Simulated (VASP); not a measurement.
# Si (P1) in VASP: further runs, part 2 of 2

VASP 6.6.1. The steps go on from the part before.

**4. Single point, PBE**

INCAR reads:

```
PREC = Accurate
ENCUT = 400
EDIFF = 1E-6
ISMEAR = -1
SIGMA = 0.1034
LREAL = Auto
LASPH = T
NELM = 120
ALGO = Normal
ISIF = 2
LWAVE = F
LCHARG = T
GGA = PE
LELF = T
LVHAR = T
NBANDS = 46
GGA_COMPAT = F
ISYM = -1
```

KPOINTS reads:

```
explicit points
4
Reciprocal
  0.25000000   0.25000000   0.25000000 2
  0.25000000   0.25000000   0.75000000 2
  0.25000000   0.75000000   0.25000000 2
  0.25000000   0.75000000   0.75000000 2
```

POSCAR reads:

```
Si
1.0
    0.0000000000      5.3519830000     -5.3519830000
   -5.3519830000      0.0000000000     -5.3519830000
   -5.3519830000      5.3519830000      0.0000000000
Si
16
Direct
    0.7732705803      0.7345311074      0.2569427070
    0.2932745676      0.7113861348      0.2717632885
    0.7715945660      0.2262066229      0.2730285205
    0.2407955145      0.2551718681      0.2736702452
    0.7746866909      0.7319275865      0.7550111800
    0.2686567764      0.7529275597      0.7438589584
    0.7495326499      0.2377675714      0.7742765625
    0.2334649606      0.2482290209      0.7541116069
    0.8618555029      0.3615304832      0.4115691324
    0.4229011938      0.3424618501      0.3784739227
    0.9228236525      0.8334692954      0.4015691941
    0.4097576543      0.8588476458      0.3955821609
    0.8581721018      0.3442997670      0.9129161098
    0.3537951260      0.3810031721      0.8911376400
    0.9091473198      0.8648263644      0.8779316003
    0.3982906896      0.8654793933      0.8919241709
```

Potentials or basis: VASP PAW PBE potentials, release 64 (Si).

Command:

```sh
> cat potpaw_PBE.64/Si/POTCAR > POTCAR
> mpirun -np 1 vasp_std > vasp.out
```

OUTCAR:

```text
PREC = Accurate
   ENCUT = 400
   EDIFF = 1E-6
   ISMEAR = -1
   LREAL = Auto
   LASPH = T
   NELM = 120
   ISIF = 2
   GGA = PE
   ISYM = -1

 ion  position               nearest neighbor table
   1  0.773  0.735  0.257-  12 2.25   9 2.32  15 2.34  11 2.44
   2  0.293  0.711  0.272-  10 2.28  11 2.29  16 2.36  12 2.40
   3  0.772  0.226  0.273-  10 2.16  13 2.24   9 2.26  11 2.43
   4  0.241  0.255  0.274-  10 2.34   9 2.35  14 2.37  12 2.46
   5  0.775  0.732  0.755-  11 2.19  16 2.33  15 2.41  13 2.41
   6  0.269  0.753  0.744-  12 2.16  15 2.22  14 2.31  16 2.42
[... 8 lines left out ...]
  15  0.909  0.865  0.878-   6 2.22   7 2.32   1 2.34   5 2.41
  16  0.398  0.865  0.892-   5 2.33   2 2.36   8 2.39   6 2.42

IMPORTANT INFORMATION: All symmetrisations will be switched off!
NOSYMM: (Re-)initialisation of all symmetry stuff for point group C_1.

----------------------------------------------------------------------------------------

                                     Primitive cell

[... 131 lines left out ...]
 fundamental gap:      0.7012752998
 Fermi energy:         6.4635308882

 k-point     1 :       0.2500    0.2500    0.2500
  band No.  band energies     occupation
      1      -5.8412      2.00000
      2      -4.3626      2.00000
      3      -3.6910      2.00000
      4      -3.4931      2.00000
      5      -3.2404      2.00000
      6      -2.7209      2.00000
[... 177 lines left out ...]
     43       9.8264      0.00000
     44      10.0231      0.00000
 [bands above 44 left out]

------------------------ aborting loop because EDIFF is reached ----------------------------------------

  FORCE on cell =-STRESS in cart. coord.  units (eV):
  Direction    XX          YY          ZZ          XY          YZ          ZX
  --------------------------------------------------------------------------------------
  -------------------------------------------------------------------------------------
  Total       14.1813011     12.3078911     13.3625298      0.7433364      2.2794910     -8.3182922
  in kB       74.1058494     64.3161526     69.8272753      3.8843808     11.9117148    -43.4680927
  external PRESSURE =      69.4164258 kB  Pullay stress =       0.0000000 kB

 VOLUME and BASIS-vectors are now :
 -----------------------------------------------------------------------------
  energy-cutoff  :      400.00
  volume of cell :      306.60
      direct lattice vectors                 reciprocal lattice vectors
     0.000000000  5.351983000 -5.351983000     0.093423316  0.093423316 -0.093423316
    -5.351983000  0.000000000 -5.351983000    -0.093423316 -0.093423316 -0.093423316
    -5.351983000  5.351983000  0.000000000    -0.093423316  0.093423316  0.093423316

 POSITION                                       TOTAL-FORCE (eV/Angst)
 -----------------------------------------------------------------------------------
     -5.30635      5.51368     -8.06973        -0.121970      0.906668     -0.948033
     -5.26180      3.02407     -5.37693        -0.297609     -0.128782     -1.136149
     -2.67190      5.59081     -5.34022         1.691318      2.053038      0.236565
     -2.83035      2.75341     -2.65441         1.069673      0.414180      0.166253
     -7.95807      8.18692     -8.06337        -1.268694      1.357954      1.127870
     -8.01078      5.41897     -5.46750        -1.031053      2.433593      0.351161
[... 8 lines left out ...]
     -9.32721      9.56442     -9.49428        -0.292085     -0.967040      1.396910
     -9.40559      6.90521     -6.76368         0.011353     -0.727788      0.169992
 -----------------------------------------------------------------------------------
    total drift:                                0.000211      0.000445     -0.004148

  FREE ENERGIE OF THE ION-ELECTRON SYSTEM (eV)
  ---------------------------------------------------
  free  energy   TOTEN  =       -84.8079358241 eV

  energy  without entropy=      -84.7900603526  energy(sigma->0) =      -84.79899809
```

OSZICAR:

```text
N       E                     dE             d eps       ncg     rms          rms(c)
DAV:   1     0.128566045945E+03    0.12857E+03   -0.20942E+04   368   0.938E+02
DAV:   2    -0.748231966030E+02   -0.20339E+03   -0.19154E+03   446   0.156E+02
DAV:   3    -0.862937792016E+02   -0.11471E+02   -0.11165E+02   472   0.339E+01
DAV:   4    -0.865318878596E+02   -0.23811E+00   -0.23691E+00   464   0.601E+00
DAV:   5    -0.865386321321E+02   -0.67443E-02   -0.67360E-02   464   0.926E-01    0.147E+01
DAV:   6    -0.853062083148E+02    0.12324E+01   -0.75213E-01   416   0.271E+00    0.898E+00
DAV:   7    -0.848015301317E+02    0.50468E+00   -0.14391E+00   456   0.370E+00    0.743E-01
DAV:   8    -0.848049438026E+02   -0.34137E-02   -0.10738E-01   424   0.121E+00    0.478E-01
DAV:   9    -0.848072123253E+02   -0.22685E-02   -0.79419E-03   472   0.320E-01    0.172E-01
DAV:  10    -0.848076552348E+02   -0.44291E-03   -0.85277E-04   416   0.992E-02    0.847E-02
DAV:  11    -0.848079150016E+02   -0.25977E-03   -0.26822E-04   424   0.656E-02    0.291E-02
DAV:  12    -0.848079340997E+02   -0.19098E-04   -0.23500E-05   464   0.189E-02    0.978E-03
DAV:  13    -0.848079356742E+02   -0.15745E-05   -0.37345E-06   424   0.748E-03    0.275E-03
DAV:  14    -0.848079358241E+02   -0.14993E-06   -0.26577E-07   256   0.199E-03
   1 F= -.84807936E+02 E0= -.84798998E+02  d E =-.178755E-01
```

Wall time 56 s (1 thread of AMD EPYC 9R45 (Zen 5), shared host); peak memory 0.29 GiB.

Results:

```
Free energy            : -84.8079 eV
Pressure               : 6.9 GPa
Largest force          : 3.033 eV/Å
Band gap on the k mesh : 0.70 eV
```

Forces in eV/Å, atoms in the order of the input:
```
Si  -0.122  0.907 -0.948
Si  -0.298 -0.129 -1.136
Si   1.691  2.053  0.237
Si   1.070  0.414  0.166
Si  -1.269  1.358  1.128
Si  -1.031  2.434  0.351
Si  -0.226 -1.107  2.047
Si   0.083  1.389 -0.406
Si   0.246  0.154 -1.522
Si  -1.574 -1.432  2.162
Si   0.783 -1.995 -0.482
Si   0.541 -2.762 -0.972
Si  -0.466 -0.106 -2.467
Si   0.851  0.517  0.275
Si  -0.292 -0.967  1.397
Si   0.011 -0.728  0.170
```

Stress tensor (GPa, compression positive):
```
 7.41  0.39 -4.35
 0.39  6.43  1.19
-4.35  1.19  6.98
```

Levels at points of the mesh, in eV from the valence-band top:
```
           k point  band 28  band 29  band 30  band 31  band 32  band 33  band 34  band 35  band 36  band 37
(0.25, 0.25, 0.25)    -1.19    -1.04    -0.74    -0.33     0.00     0.70     0.92     0.97     1.73     1.91
```

Caveat: the cell stands under pressure; the atoms stand as in a frame of molecular dynamics; a shifted mesh leaves out Γ, where band edges can lie; forces of over 1 eV/Å act on the atoms, so gaps and moduli don't describe the material at rest.

**5. The runs side by side**

```csv
cell,gap on the mesh (eV),pressure (GPa),largest force (eV/Å)
"a = 7.428 Å, angles 60.0°, 16 atoms, atomic positions A",0.52,8.9,4.16
"a = 7.496 Å, angles 60.0°, 16 atoms, atomic positions B",0.58,8.6,3.95
"a = 7.569 Å, angles 60.0°, 16 atoms, atomic positions C",0.70,6.9,3.03
```

Alike in all rows: task single point; level PBE; potentials or basis VASP PAW PBE potentials, release 64 (Si); no spin polarisation; k mesh 2 × 2 × 2, shifted; cutoff (eV) 400; smearing fermi-dirac 0.1034 eV.

Caveats: the cell stands under pressure; the atoms stand as in a frame of molecular dynamics; a shifted mesh leaves out Γ, where band edges can lie; forces of over 1 eV/Å act on the atoms, so gaps and moduli don't describe the material at rest.

Absolute energies hang on the potentials; compare differences alone.
